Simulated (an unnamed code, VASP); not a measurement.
## InF3 in two plane-wave programs

Aim: how closely do two programs agree when they are given the same cell, functional and k mesh? The two relaxations start from unlike cells of this crystal (the structure described is the unnamed code's start), so only their ends are compared.

Main program and level: unnamed code; plane waves, with VASP 6.6.1 beside it; PBE.

### Step 1. Set-up

It takes space group R-3c (No. 167, trigonal). The conventional cell has a = 5.410 Å, b = 5.410 Å, c = 14.378 Å, α = 90.00°, β = 90.00°, γ = 120.00°. In has 6 F at 2.05 Å nearest. Nearest to F lie 2 In at 2.05 Å. Farther neighbours and most contacts between anions are not listed.

### Step 2. VASP: relaxation of cell and atoms, PBE

The relaxed volume is the usual yardstick between codes: in a stiff, nearly cubic crystal its relative difference is about their pressure difference at one cell divided by the bulk modulus.

Lines of VASP's logs that name or quote its potential files are left out.

Contents of INCAR:

```
SYSTEM = InF3
PREC = Accurate
ENCUT = 600
EDIFF = 1E-07
NELM = 120
ISMEAR = -1
SIGMA = 0.02
LREAL = .FALSE.
ALGO = Normal
GGA = PE
NBANDS = 42
LORBIT = 11
LWAVE = .FALSE.
LCHARG = .FALSE.
ISIF = 3
IBRION = 2
NSW = 80
EDIFFG = -0.005
LASPH = .TRUE.
GGA_COMPAT = .FALSE.
NELMIN = 4
EFERMI = MIDGAP
KPAR = 2
```

Contents of POSCAR:

```
InF3
1.0
    2.7762205904      1.6028516180      4.8703502391
   -2.7762205904      1.6028516180      4.8703502391
    0.0000000000     -3.2057032361      4.8703502391
In F
2 6
Direct
    0.0000000000      0.0000000000      0.0000000000
    0.5000000000      0.5000000000      0.5000000000
    0.8614196477      0.2500000439      0.6385803084
    0.2499999561      0.6385803523      0.8614196916
    0.6385802114      0.8614197886      0.2500000000
    0.1385803523      0.7499999561      0.3614196916
    0.7500000439      0.3614196477      0.1385803084
    0.3614197886      0.1385802114      0.7500000000
```

Contents of KPOINTS:

```
Automatic mesh
0
Gamma
6 6 6
0 0 0
```

The projector-augmented-wave data sets are In_d and F (PBE family, release 64).

On the command line:

```console
> mpirun -np 2 vasp_std
```

Numbers of over 12 decimals in the logs are rounded to 6 here.

Log:

```text
[banner, memory and clock lines left out]
running    2 mpi-ranks, on    1 nodes
 distrk:  each k-point on    1 cores,    2 groups
 distr:  one band on    1 cores,    1 groups

 POSCAR found type information on POSCAR InF
 POSCAR found :  2 types and       8 ions
 LDA part: xc-table for (Slater+PW92), standard interpolation
 POSCAR, INCAR and KPOINTS ok, starting setup
 FFT: planning ... GRIDC
 FFT: planning ... GRID_SOFT
 FFT: planning ... GRID
 WAVECAR not read
 entering main loop
       N       E                     dE             d eps       ncg     rms          rms(c)
DAV:   1     0.102706368594E+04    0.10271E+04   -0.36518E+04  2748   0.216E+03
DAV:   2     0.117049616934E+03   -0.91001E+03   -0.86786E+03  3152   0.597E+02
DAV:   3    -0.319820682229E+02   -0.14903E+03   -0.14674E+03  2834   0.244E+02
DAV:   4    -0.404583252866E+02   -0.84763E+01   -0.83982E+01  3384   0.640E+01
DAV:   5    -0.407933609277E+02   -0.33504E+00   -0.33476E+00  3614   0.125E+01    0.157E+01
DAV:   6    -0.360744044462E+02    0.47190E+01   -0.17006E+01  4174   0.476E+01    0.104E+01
DAV:   7    -0.360375450633E+02    0.36859E-01   -0.99582E-01  2986   0.616E+00    0.322E+00
DAV:   8    -0.359988378631E+02    0.38707E-01   -0.73680E-02  3920   0.244E+00    0.133E+00
DAV:   9    -0.359933797029E+02    0.54582E-02   -0.36382E-02  3936   0.225E+00    0.148E-01
DAV:  10    -0.359947661153E+02   -0.13864E-02   -0.65090E-03  3568   0.629E-01    0.159E-01
DAV:  11    -0.359948079590E+02   -0.41844E-04   -0.27713E-04  4252   0.143E-01    0.690E-02
DAV:  12    -0.359948125241E+02   -0.45651E-05   -0.25321E-05  4100   0.380E-02    0.335E-02
DAV:  13    -0.359948115478E+02    0.97630E-06   -0.50136E-06  3862   0.165E-02    0.468E-03
DAV:  14    -0.359948114561E+02    0.91721E-07   -0.18185E-07  2156   0.329E-03
   1 F= -.35994811E+02 E0= -.35994811E+02  d E =-.359948E+02
[... from here on, the cycles between the ionic steps are left out ...]
   2 F= -.35994841E+02 E0= -.35994841E+02  d E =-.293063E-04
   3 F= -.35994845E+02 E0= -.35994845E+02  d E =-.337792E-04
   4 F= -.35994844E+02 E0= -.35994844E+02  d E =-.327547E-04
   5 F= -.35994856E+02 E0= -.35994856E+02  d E =-.113268E-04
   6 F= -.35994888E+02 E0= -.35994888E+02  d E =-.442715E-04
   7 F= -.35994949E+02 E0= -.35994949E+02  d E =-.105220E-03
   8 F= -.35995056E+02 E0= -.35995056E+02  d E =-.212005E-03
 curvature: -14.12 expect dE=-0.131E-03 dE for cont linesearch -0.790E-04
 ZBRENT: increasing intervall
 opt :  43.8486  next Energy=   -35.995226 (dE=-0.382E-03)
 bond charge predicted
       N       E                     dE             d eps       ncg     rms          rms(c)
DAV:   1    -0.359974690252E+02   -0.24128E-02   -0.24929E+00  2688   0.104E+01    0.741E-01
DAV:   2    -0.359962737737E+02    0.11953E-02   -0.76898E-02  2716   0.196E+00    0.259E-01
DAV:   3    -0.359954522293E+02    0.82154E-03   -0.29087E-03  4046   0.652E-01    0.117E-01
DAV:   4    -0.359951966850E+02    0.25554E-03   -0.51924E-04  3910   0.387E-01    0.422E-02
DAV:   5    -0.359952005946E+02   -0.39096E-05   -0.14182E-04  3018   0.823E-02    0.332E-02
DAV:   6    -0.359952017492E+02   -0.11546E-05   -0.57925E-06  3936   0.249E-02    0.162E-02
DAV:   7    -0.359952037347E+02   -0.19855E-05   -0.17860E-06  3380   0.145E-02    0.333E-03
DAV:   8    -0.359952037829E+02   -0.48212E-07   -0.17316E-07  2328   0.478E-03
   9 F= -.35995204E+02 E0= -.35995204E+02  d E =-.359572E-03
 curvature: -30.38 expect dE=-0.227E-03 dE for cont linesearch -0.518E-04
 trial: gam= 0.01413 g(F)=  0.449E-05 g(S)=  0.298E-05 ort = 0.493E-05 (trialstep = 0.953E+01)
 search vector abs. value=  0.762E-05
 reached required accuracy - stopping structural energy minimisation
```

OUTCAR, selected parts (step 2):

```text
ion  position               nearest neighbor table
   1  0.000  0.000  0.000-   4 2.11   7 2.11   6 2.11   3 2.11   5 2.11   8 2.11
   2  0.500  0.500  0.500-   3 2.11   6 2.11   4 2.11   7 2.11   5 2.11   8 2.11
   3  0.861  0.250  0.639-   2 2.11   1 2.11
   4  0.250  0.639  0.861-   1 2.11   2 2.11
   5  0.639  0.861  0.250-   1 2.11   2 2.11
   6  0.139  0.750  0.361-   2 2.11   1 2.11
   7  0.750  0.361  0.139-   1 2.11   2 2.11
   8  0.361  0.139  0.750-   1 2.11   2 2.11

  LATTYP: Found a trigonal (rhomboedric) cell.
 ALAT       =     5.8306813948
 COS(alpha) =     0.5465814168

 Subroutine GETGRP returns: Found 12 space group operations
 (whereof  6 operations were pure point group operations)

The static configuration has the point symmetry S_6 .
 The point group associated with its full space group is D_3d.

 Found     32 irreducible k-points:

   k-points           NKPTS =     32   k-points in BZ     NKDIM =     32   number of bands    NBANDS=     42

   dimension x,y,z NGX =    48 NGY =   48 NGZ =   48
   dimension x,y,z NGXF=    96 NGYF=   96 NGZF=   96

   ENCUT  =  600.0 eV  44.10 Ry    6.64 a.u.  11.65 11.65 11.65*2*pi/ulx,y,z

   NELECT =      68.0000    total number of electrons

 k-points in reciprocal lattice and weights: Automatic mesh
   0.00000000  0.00000000  0.00000000       0.005
   0.16666667 -0.00000000 -0.00000000       0.028
   0.33333333  0.00000000  0.00000000       0.028
   0.50000000  0.00000000  0.00000000       0.014
   0.16666667  0.16666667 -0.00000000       0.028
   0.33333333  0.16666667  0.00000000       0.056
   0.50000000  0.16666667 -0.00000000       0.056
  -0.33333333  0.16666667 -0.00000000       0.056
  -0.16666667  0.16666667  0.00000000       0.028
[...]
-0.33333333  0.50000000  0.33333333       0.028
   0.50000000  0.50000000  0.50000000       0.005

 average (electrostatic) potential at core
       1 -99.1396       2 -99.1396       3 -77.8520       4 -77.8520       5 -77.8520
       6 -77.8520       7 -77.8520       8 -77.8520

 E-fermi :   0.1439

 k-point     1 :       0.0000    0.0000    0.0000
  band No.  band energies     occupation
    ...
     30      -2.1043      2.00000
     31      -2.0495      2.00000
     32      -2.0495      2.00000
     33      -1.8614      2.00000
     34      -1.8614      2.00000
     35       2.1357      0.00000
     36       7.5865      0.00000
     37       8.7491      0.00000
     38       9.4341      0.00000
     39       9.4341      0.00000
    ...

 k-point     2 :       0.1667   -0.0000   -0.0000
  band No.  band energies     occupation
    ...
     30      -2.1145      2.00000
     31      -2.1035      2.00000
     32      -2.0980      2.00000
     33      -1.8898      2.00000
     34      -1.8667      2.00000
     35       2.5072      0.00000
     36       7.0000      0.00000
     37       9.0091      0.00000
     38       9.0981      0.00000
     39       9.6520      0.00000
    ...

 k-point     3 :       0.3333    0.0000    0.0000
  band No.  band energies     occupation
    ...
     30      -2.2144      2.00000
     31      -2.0871      2.00000
     32      -2.0851      2.00000
     33      -1.9444      2.00000
     34      -1.9071      2.00000
     35       3.4309      0.00000
     36       5.8650      0.00000
     37       8.9573      0.00000
     38       9.5466      0.00000
     39       9.6095      0.00000
    ...

  Total        0.0154099      0.0154099      0.0043787     -0.0000000     -0.0000000      0.0000000
  in kB        0.1910740      0.1910740      0.0542929     -0.0000000     -0.0000000      0.0000000
  external PRESSURE =       0.1454803 kB  Pullay stress =       0.0000000 kB

  energy-cutoff  :      600.00
  volume of cell :      129.21
      direct lattice vectors                 reciprocal lattice vectors
     2.765308333  1.596551424  4.877879656     0.180811664  0.104391668  0.068335703
    -2.765308333  1.596551424  4.877879656    -0.180811664  0.104391668  0.068335703
    -0.000000000 -3.193102848  4.877879656     0.000000000 -0.208783337  0.068335703

 POSITION                                       TOTAL-FORCE (eV/Angst)
 -----------------------------------------------------------------------------------
      0.00000      0.00000      0.00000         0.000000     -0.000000     -0.000000
     -0.00000     -0.00000      7.31682        -0.000000     -0.000000     -0.000000
      1.69751     -0.25293      8.53629         0.001970      0.003412     -0.000000
     -1.06780     -1.34362      8.53629         0.001970     -0.003412      0.000000
     -0.62971      1.59655      8.53629        -0.003940     -0.000000     -0.000000
     -1.69751      0.25293      6.09735        -0.001970     -0.003412      0.000000
      1.06780      1.34362      6.09735        -0.001970      0.003412     -0.000000
      0.62971     -1.59655      6.09735         0.003940     -0.000000     -0.000000
 -----------------------------------------------------------------------------------
    total drift:                               -0.000000     -0.000000      0.000000

  FREE ENERGIE OF THE ION-ELECTRON SYSTEM (eV)
  ---------------------------------------------------
  free  energy   TOTEN  =       -35.9952037829 eV

  energy  without entropy=      -35.9952037829  energy(sigma->0) =      -35.99520378

 reached required accuracy - stopping structural energy minimisation

 total charge
# of ion       s       p       d       tot
------------------------------------------
    1        0.527   0.540  10.082  11.149
    2        0.527   0.540  10.082  11.149
    3        1.731   4.357   0.000   6.088
    4        1.731   4.357   0.000   6.088
    5        1.731   4.357   0.000   6.088
    6        1.731   4.357   0.000   6.088
    7        1.731   4.357   0.000   6.088
    8        1.731   4.357   0.000   6.088
--------------------------------------------------
tot         11.442  27.220  20.164  58.827

[... 3 further parts left out ...]
```

CONTCAR:

```
InF3
   1.00000000000000
     2.7653083325491745    1.5965514240200209    4.8778796559598163
    -2.7653083325491745    1.5965514240200209    4.8778796559598163
    -0.0000000000000000   -3.1931028481398034    4.8778796559598669
  In              F
     2     6
Direct
     0.0000000000000000    0.0000000000000000    0.0000000000000000
     0.5000000000000000    0.5000000000000000    0.5000000000000000
     0.8638594182707189    0.2500000438998488    0.6361405378294394
     0.2499999561001511    0.6361405817292811    0.8638594621705606
     0.6361404408291288    0.8638595591708712    0.2500000000000000
     0.1361405817292811    0.7499999561001510    0.3638594621705608
     0.7500000438998490    0.3638594182707189    0.1361405378294394
     0.3638595591708712    0.1361404408291289    0.7500000000000000
```

(Continued in part 2 of 2.)

[Lines on the potential files, build, host, timing and source positions are cut from VASP's logs without a mark.]

[Logs are printed without paths, hosts, clocks, repeated set-up lines and the standing remarks that a program may print on its own settings, such as how far it seeks lower states.]

[Hosts, paths, dates, database ids (printed as entryN), source tags and the programs' standing remarks are cut or masked in the printed files.]

[VASP runs that did not converge can be left out without a line of their own.]
